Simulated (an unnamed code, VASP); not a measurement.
# CuF2 (CuF2 monolayer) in two plane-wave programs

Wanted: the spread between two codes on one cell, functional and k mesh. The cell is taken from a series of runs on this material, whose earlier steps may have relaxed, scaled, displaced or heated it; both programs get it as it stands.

Method: plane waves, with VASP 6.6.1 beside it; single point at LDA, DFT+U, in the unnamed code.

**1. Set-up**

The cell holds 9 atoms: 3 Cu and 6 F. Cell: a = 3.733 Å, b = 11.198 Å, c = 15.000 Å, α = 90.0°, β = 90.0°, γ = 90.0°. It derives from CuF2. One layer cut from the bulk crystal, unrelaxed. Vacuum lies along c.

**2. The unnamed code: single point, LDA, DFT+U**

The unnamed code runs on its default PAW (the set named soft_2) files.

A single point gives forces, pressure and levels at one fixed geometry, so differences don't come from the geometry; what else differs is listed under the comparison.

The input, input.yaml:

```yaml
crystal:
  lattice:
    - [3.732798, 0.0, 0.0]
    - [0.0, 11.198394, 0.0]
    - [0.0, 0.0, 15.0]
  atoms:
    - { symbol: Cu, position: [0.0, 0.0, 0.5], spin: 1.0 }
    - { symbol: Cu, position: [0.0, 0.333333333, 0.5], spin: 1.0 }
    - { symbol: Cu, position: [0.0, 0.666666667, 0.5], spin: 1.0 }
    - { symbol: F, position: [0.5, 0.0, 0.5] }
    - { symbol: F, position: [0.5, 0.333333333, 0.5] }
    - { symbol: F, position: [0.5, 0.666666667, 0.5] }
    - { symbol: F, position: [0.0, 0.166666667, 0.5] }
    - { symbol: F, position: [0.0, 0.5, 0.5] }
    - { symbol: F, position: [0.0, 0.833333333, 0.5] }
magnetization:
  spin_polarized: true
kpoints:
  mp_grid: { grid: [9, 3, 1] }
hamiltonian:
  xc: lda
  hubbard:
    sites:
      - { species: Cu, l: d, u_eff: 7.5 }
      - { site: 0, l: d, u_eff: 7.5, starting_ns: [{ spin: up, occupation_matrix: cu1_major }, { spin: down, occupation_matrix: cu1_minor }] }
      - { site: 1, l: d, u_eff: 7.5, starting_ns: [{ spin: up, occupation_matrix: cu1_major }, { spin: down, occupation_matrix: cu1_minor }] }
      - { site: 2, l: d, u_eff: 7.5, starting_ns: [{ spin: up, occupation_matrix: cu1_major }, { spin: down, occupation_matrix: cu1_minor }] }
    projectors: ortho-atomic
    occupation_matrices:
      cu1_major:
        matrix:
          - [0.986, 0.0, 0.0, 0.0, 0.0]
          - [0.0, 0.996, 0.0, 0.0, 0.0]
          - [0.0, 0.0, 0.996, 0.0, 0.0]
          - [0.0, 0.0, 0.0, 0.992, 0.0]
          - [0.0, 0.0, 0.0, 0.0, 0.995]
      cu1_minor:
        matrix:
          - [0.985, 0.0, 0.0, 0.0, 0.0]
          - [0.0, 0.997, 0.0, 0.0, 0.0]
          - [0.0, 0.0, 0.997, 0.0, 0.0]
          - [0.0, 0.0, 0.0, 0.228, 0.0]
          - [0.0, 0.0, 0.0, 0.0, 0.996]
scf:
  occupations: { method: fermi_dirac, width: 0.05 }
output:
  eigenvalues: true
```

Started as:

```
$ dft run input.yaml --threads 4 --pin off --max-ram 8192MiB --backend cpu --events-out ev --progress --plain --runs-dir out
```

Numbers of over 12 decimals in the logs are rounded to 6 here.

What it wrote:

```text
Engine: dft, aarch64-unknown-linux-gnu
Pseudopotentials: kind: paw
Pseudopotential: Cu, paw, valence charge 19, recommended cutoff 420 eV (normal), Cu.paw
Pseudopotential: F, paw, valence charge 7, recommended cutoff 420 eV (normal), F.paw
Functional definition: SPW92
  exchange = slater_x
  correlation = pw_c
Crystal: 9 atoms, lattice volume = 627.020 Å³
Basis set: ecut = 420 eV, 12235 PW (Γ)
Bands: 62, of which v1, the nominal top of the filled ones, is band 50 counted from 1 (49 counted from 0)
Symmetry: 24 space group operations
Space group: P4/mmm (ITA 123), of the structure as read, at distance tolerance 8.6e-5 Å
Magnetic group: BNS 123.339 (UNI 999), of the structure as read, at distance tolerance 8.6e-5 Å
k-points: 10 of 27
Non-local potential: Cu, projectors of the file, l = 0: 3, l = 1: 2, l = 2: 3, l = 3: 1
Non-local potential: F, projectors of the file, l = 0: 2, l = 1: 2, l = 2: 1
PAW form: soft (Blöchl's): semilocal exchange-correlation on the pseudo side does not see the compensation charge
PAW frozen core: Cu, regenerated for the run's functional, and the local potential with it (the file was generated under x = pbe(κ = 0.804, μ = 0.219515), c = pbe(β = 0.066725))
PAW frozen core: F, regenerated for the run's functional, and the local potential with it (the file was generated under x = pbe(κ = 0.804, μ = 0.219515), c = pbe(β = 0.066725))
PAW one-centre angular grid: Cu, 590 points (default); XC on 64 Gauss nodes
PAW one-centre angular grid: F, 110 points (default); XC on 64 Gauss nodes
Initial density: superposition of atomic densities (neutral atoms: chi_scale 0, normalization atom)
Starting moments: Σ|m| = 3 μB on 3 of 9 sites
Initial wavefunctions: pseudopotential atomic-orbital guess
Functional: x = slater, c = lda
SCF iter   1: F=—  HF=-24431.164162 eV  |F-HF|=—  |Δ(HF+E_count)|=         —  Δρ=4.70e-2 (↑3.97e-2 ↓4.70e-2)  dr2=3.59e1  dr2_m=7.96e-1  M=3.000 μB ∫|m|=3.159 μB  β_m=1.00  ethr=3.10e-3  ⟨swp⟩=6.3  Hψ=4846  notcnv=0  defer=1
preconditioner: auto → Resta (q_TF=auto, 2.006 Å⁻¹)  ε∞=1.8  [insulator: Δε(μ)=2.951 eV  Ē_g=14.516 eV  σ=0.050 eV  W_gap=1.00  n_scr=80 (ndim 8)  ℏωp=12.8 eV  f_vac=0.769  D(μ)=0.00/eV (n_scr^D=0)  ε∞_Penn≈1.8  vacuum switching on, ρ_ref=1.5e-2 e/Å³]
spin=Collinear: Resta preconditioning applied to the charge; magnetization (m = ρ↑ − ρ↓) channel mixes plain (no charge-response kernel on spin).
SCF iter   2: F=—  HF=-24421.564894 eV  |F-HF|=—  |Δ(HF+E_count)|=    9.60e0  Δρ=1.30e-2 (↑1.30e-2 ↓1.12e-2)  dr2=2.88e0  dr2_m=4.42e-2  M=3.000 μB ∫|m|=3.129 μB  β_m=0.30  ethr=3.10e-3  ⟨swp⟩=3.4  Hψ=2942  notcnv=0  defer=135
SCF iter   3: F=—  HF=-24420.549030 eV  |F-HF|=—  |Δ(HF+E_count)|=    1.02e0  Δρ=8.54e-3 (↑8.54e-3 ↓8.37e-3)  dr2=8.52e-1  dr2_m=4.71e-2  M=3.000 μB ∫|m|=3.118 μB  β_m=0.30  ethr=2.90e-3  ⟨swp⟩=3.0  Hψ=2106  notcnv=0  defer=92
SCF iter   4: F=—  HF=-24420.119790 eV  |F-HF|=—  |Δ(HF+E_count)|=   4.29e-1  Δρ=4.51e-3 (↑2.67e-3 ↓4.51e-3)  dr2=4.30e-2  dr2_m=5.09e-2  M=3.000 μB ∫|m|=3.111 μB  β_m=0.30  ethr=8.61e-4  ⟨swp⟩=3.0  Hψ=2162  notcnv=0  defer=92
SCF iter   5: F=—  HF=-24420.166517 eV  |F-HF|=—  |Δ(HF+E_count)|=   4.67e-2  Δρ=2.97e-3 (↑1.87e-3 ↓2.97e-3)  dr2=7.59e-3  dr2_m=3.16e-2  M=3.000 μB ∫|m|=3.109 μB  β_m=0.30  ethr=4.34e-5  ⟨swp⟩=2.1  Hψ=2229  notcnv=0  defer=90
SCF iter   6: F=—  HF=-24420.195071 eV  |F-HF|=—  |Δ(HF+E_count)|=   2.86e-2  Δρ=2.06e-3 (↑1.48e-3 ↓2.06e-3)  dr2=2.68e-3  dr2_m=1.73e-2  M=3.000 μB ∫|m|=3.110 μB  β_m=0.30  ethr=7.67e-6  ⟨swp⟩=1.9  Hψ=1206  notcnv=0  defer=90
SCF iter   7: F=—  HF=-24420.208812 eV  |F-HF|=—  |Δ(HF+E_count)|=   1.37e-2  Δρ=1.30e-3 (↑1.30e-3 ↓1.22e-3)  dr2=3.45e-5  dr2_m=9.15e-3  M=3.000 μB ∫|m|=3.110 μB  β_m=0.30  ethr=2.70e-6  ⟨swp⟩=2.1  Hψ=1893  notcnv=0  defer=90
SCF iter   8: F=—  HF=-24420.215498 eV  |F-HF|=—  |Δ(HF+E_count)|=   6.69e-3  Δρ=9.66e-4 (↑9.47e-4 ↓9.66e-4)  dr2=2.51e-5  dr2_m=5.25e-3  M=3.000 μB ∫|m|=3.111 μB  β_m=0.30  ethr=3.48e-8  ⟨swp⟩=2.5  Hψ=2206  notcnv=0  defer=90
Mixer restart at iter 8: flushing history
spin-set hold released at iteration 8 (site moments contracting): the magnetisation degrees of freedom join the quasi-Newton model from the next iteration; the mixer history was flushed
SCF iter   9: F=—  HF=-24420.218991 eV  |F-HF|=—  |Δ(HF+E_count)|=   3.49e-3  Δρ=7.23e-4 (↑7.13e-4 ↓7.23e-4)  dr2=1.22e-5  dr2_m=2.96e-3  M=3.000 μB ∫|m|=3.111 μB  β_m=0.65  ethr=2.54e-8  ⟨swp⟩=2.2  Hψ=2146  notcnv=0  defer=90
SCF iter  10: F=—  HF=-24420.222644 eV  |F-HF|=—  |Δ(HF+E_count)|=   3.65e-3  Δρ=8.05e-5 (↑4.16e-5 ↓8.05e-5)  dr2=9.02e-6  dr2_m=2.05e-5  M=3.000 μB ∫|m|=3.114 μB  β_m=0.82  ethr=1.23e-8  ⟨swp⟩=3.2  Hψ=2973  notcnv=0  defer=90
SCF iter  11: F=—  HF=-24420.222664 eV  |F-HF|=—  |Δ(HF+E_count)|=   1.96e-5  Δρ=4.89e-5 (↑4.89e-5 ↓3.99e-5)  dr2=2.67e-5  dr2_m=7.01e-7  M=3.000 μB ∫|m|=3.115 μB  β_m=0.70  ethr=9.11e-9  ⟨swp⟩=2.4  Hψ=2157  notcnv=0  defer=90
SCF iter  12: F=—  HF=-24420.222657 eV  |F-HF|=—  |Δ(HF+E_count)|=   6.59e-6  Δρ=3.71e-5 (↑1.10e-5 ↓3.71e-5)  dr2=8.01e-6  dr2_m=1.32e-6  M=3.000 μB ∫|m|=3.115 μB  β_m=0.61  ethr=9.11e-9  ⟨swp⟩=2.0  Hψ=2141  notcnv=0  defer=90
SCF iter  13: F=—  HF=-24420.222656 eV  |F-HF|=—  |Δ(HF+E_count)|=   1.61e-6  Δρ=1.68e-5 (↑4.02e-6 ↓1.68e-5)  dr2=1.70e-6  dr2_m=2.45e-7  M=3.000 μB ∫|m|=3.115 μB  β_m=0.56  ethr=8.09e-9  ⟨swp⟩=2.0  Hψ=1612  notcnv=0  defer=90
iter 14 did not close the SCF: its close was put off for the exchange–correlation potential of the local minority spin (scf_convergence_deferred on its scf_iter line)
SCF iter  14: F=-24420.222655 eV  HF=-24420.222655 eV  |F-HF|=8.94e-8  |Δ(HF+E_count)|=   3.53e-7  Δρ=3.71e-6 (↑1.22e-6 ↓3.71e-6)  dr2=8.83e-8  dr2_m=1.22e-8  M=3.000 μB ∫|m|=3.115 μB  β_m=0.67  ethr=1.01e-10  ⟨swp⟩=10.6  Hψ=4983  notcnv=0
iter 15 met the thresholds in force, and the SCF goes on: an eigenvalue changes by 1.09 meV, over its tolerance of 1.00 meV (output.eigenvalues, Limitations)
SCF iter  15: F=-24420.222655 eV  HF=-24420.222655 eV  |F-HF|=7.42e-10  |Δ(HF+E_count)|=   1.76e-8  Δρ=3.80e-7 (↑1.03e-7 ↓3.80e-7)  dr2=7.93e-10  dr2_m=1.58e-10  M=3.000 μB ∫|m|=3.115 μB  β_m=0.84  ethr=8.92e-11  ⟨swp⟩=1.0  Hψ=3091  notcnv=0
SCF iter  16: F=-24420.222655 eV  HF=-24420.222655 eV  |F-HF|=6.55e-11  |Δ(HF+E_count)|=  3.64e-11  Δρ=7.39e-8 (↑6.25e-8 ↓7.39e-8)  dr2=6.59e-11  dr2_m=1.96e-12  M=3.000 μB ∫|m|=3.115 μB  ethr=1.00e-12  ⟨swp⟩=1.1  Hψ=3208  notcnv=0
SCF 1 converged in 16 iterations: F = -24420.222655 eV  dr2 = 6.59e-11
  greatest PAW one-centre occupation: 1.000 electrons in one spin orbital (limit 2), on the Cu atom at site 2 (counted from 0), in its partial waves of l = 0
SCF converged after 16 iterations
an eigenvalue changed by more than its tolerance at an iteration that met the thresholds in force, so the SCF went on 1 time: the last check found none over its tolerance
Magnetization: 3.0000 μB (51.0000 up, 48.0000 down)
Absolute magnetization: 3.0668 μB (∫|ρ↑−ρ↓|, with the PAW one-centre terms)
Spin contamination: 0.0016 ħ² per cell (⟨S²⟩ above its minimum at these occupations)
Per-site moments (μB) at R_I (Å): [(0.793598, 0.769890), (0.793598, 0.769890), (0.793598, 0.769890), (0.084773, 0.769890), (0.084773, 0.769890), (0.084773, 0.769890), (0.084773, 0.769890), (0.084773, 0.769890), (0.084773, 0.769890)]
Free energy (F): -24420.222655 eV
Harris-Foulkes:  -24420.222655 eV  (|F-HF|=6.55e-11)
Internal energy: -24420.222651 eV  (E = F + TS)
E sigma→0 (E₀):  -24420.222653 eV
Entropy (-TS):   -0.000005 eV (-0.001 meV/atom)
Fermi energy:    -4.806216 eV
--- Per-component energies (eV) ---
  E_band       = -2941.708773
  E_kinetic    = 2107.776072
  E_local      = -62628.349884  (includes V_loc(G=0)·N_el)
  E_nonlocal   = 1625.516836
  E_hartree    = 29353.634387
  E_xc         = -723.278449
  E_vxc        = -936.784041  (∫ρ·V_xc dr)
  E_hubbard    = 2.639200  (on-site DFT+U / exact-exchange correction)
  E_vhub       = -97.863221  (the Hubbard potential's part of the band-sum identity)
  E_paw        = -5885.377951  (= ΣΔE_a)
  E_vpaw       = -1719.285412  (= ΣTr[D̂ρ^β])
  E_aug_tail   = 0.012226  (compensation charges beyond the density's cutoff)
  E_ewald      = 11725.176422
  E_core_change = 2.028491  (= ΣΔE_core)
  E_smearing   = -0.000005  (= −TS)
  E_closure    = -0.000000  (closes the sum)
  Σ components = -24420.222655   (vs F -24420.222655, Δ=0.00e0)
--- Specified on-site occupations, and those of the state reported ---
  electrons in the specified blocks: 27.5040 specified, 27.5044 found
  site 0 (l=d) ↓: largest change of an orbital's occupation 0.0005; electrons 4.2030 specified, 4.2025 found; spectral distance 0.0007
  site 1 (l=d) ↓: largest change of an orbital's occupation 0.0005; electrons 4.2030 specified, 4.2025 found; spectral distance 0.0007
  site 2 (l=d) ↓: largest change of an orbital's occupation 0.0005; electrons 4.2030 specified, 4.2025 found; spectral distance 0.0007
  site 0 (l=d) ↑: largest change of an orbital's occupation 0.0004; electrons 4.9650 specified, 4.9657 found; spectral distance 0.0005
  site 1 (l=d) ↑: largest change of an orbital's occupation 0.0004; electrons 4.9650 specified, 4.9657 found; spectral distance 0.0005
  site 2 (l=d) ↑: largest change of an orbital's occupation 0.0004; electrons 4.9650 specified, 4.9657 found; spectral distance 0.0005
--- Band table (eV; the first three rows and the last of 20) ---
  k-point 0 ↑: bands = [... 46 lower, -6.9115, -6.8844, -6.8844, -6.7330, -6.7330, -0.8755, 0.8388, 0.8388, ... 8 higher]
  k-point 1 ↑: bands = [... 46 lower, -6.9442, -6.8616, -6.8251, -6.8024, -6.6865, -0.6484, -0.0273, 1.3703, ... 8 higher]
  k-point 2 ↑: bands = [... 46 lower, -6.9075, -6.9075, -6.8616, -6.6285, -6.6285, -0.6484, 0.9804, 0.9804, ... 8 higher]
  k-point 9 ↓: bands = [... 46 lower, -6.3705, -6.0572, -3.2522, -2.6585, -1.7536, 1.9940, 2.3509, 2.5092, ... 8 higher]
Occupation matrices written to <dir>
```

The job ended after 20 s (4 threads of Arm Neoverse V2, shared host; peak memory 1.5 GiB).

In the SCF lines HF is the Harris–Foulkes energy and dr2 the Hartree energy of the density residual, in eV; the loop may stop once dr2 is under the threshold and the program's other checks hold. Hψ counts applications of the Hamiltonian.

(Part 1 of 3 ends here.)

[Lines on the potential files, build, host, timing and source positions are cut from VASP's logs without a mark.]

[Logs are printed without paths, hosts, clocks, repeated set-up lines and the standing remarks that a program may print on its own settings, such as how far it seeks lower states.]

[Hosts, paths, dates, database ids (printed as entryN), source tags and the programs' standing remarks are cut or masked in the printed files.]
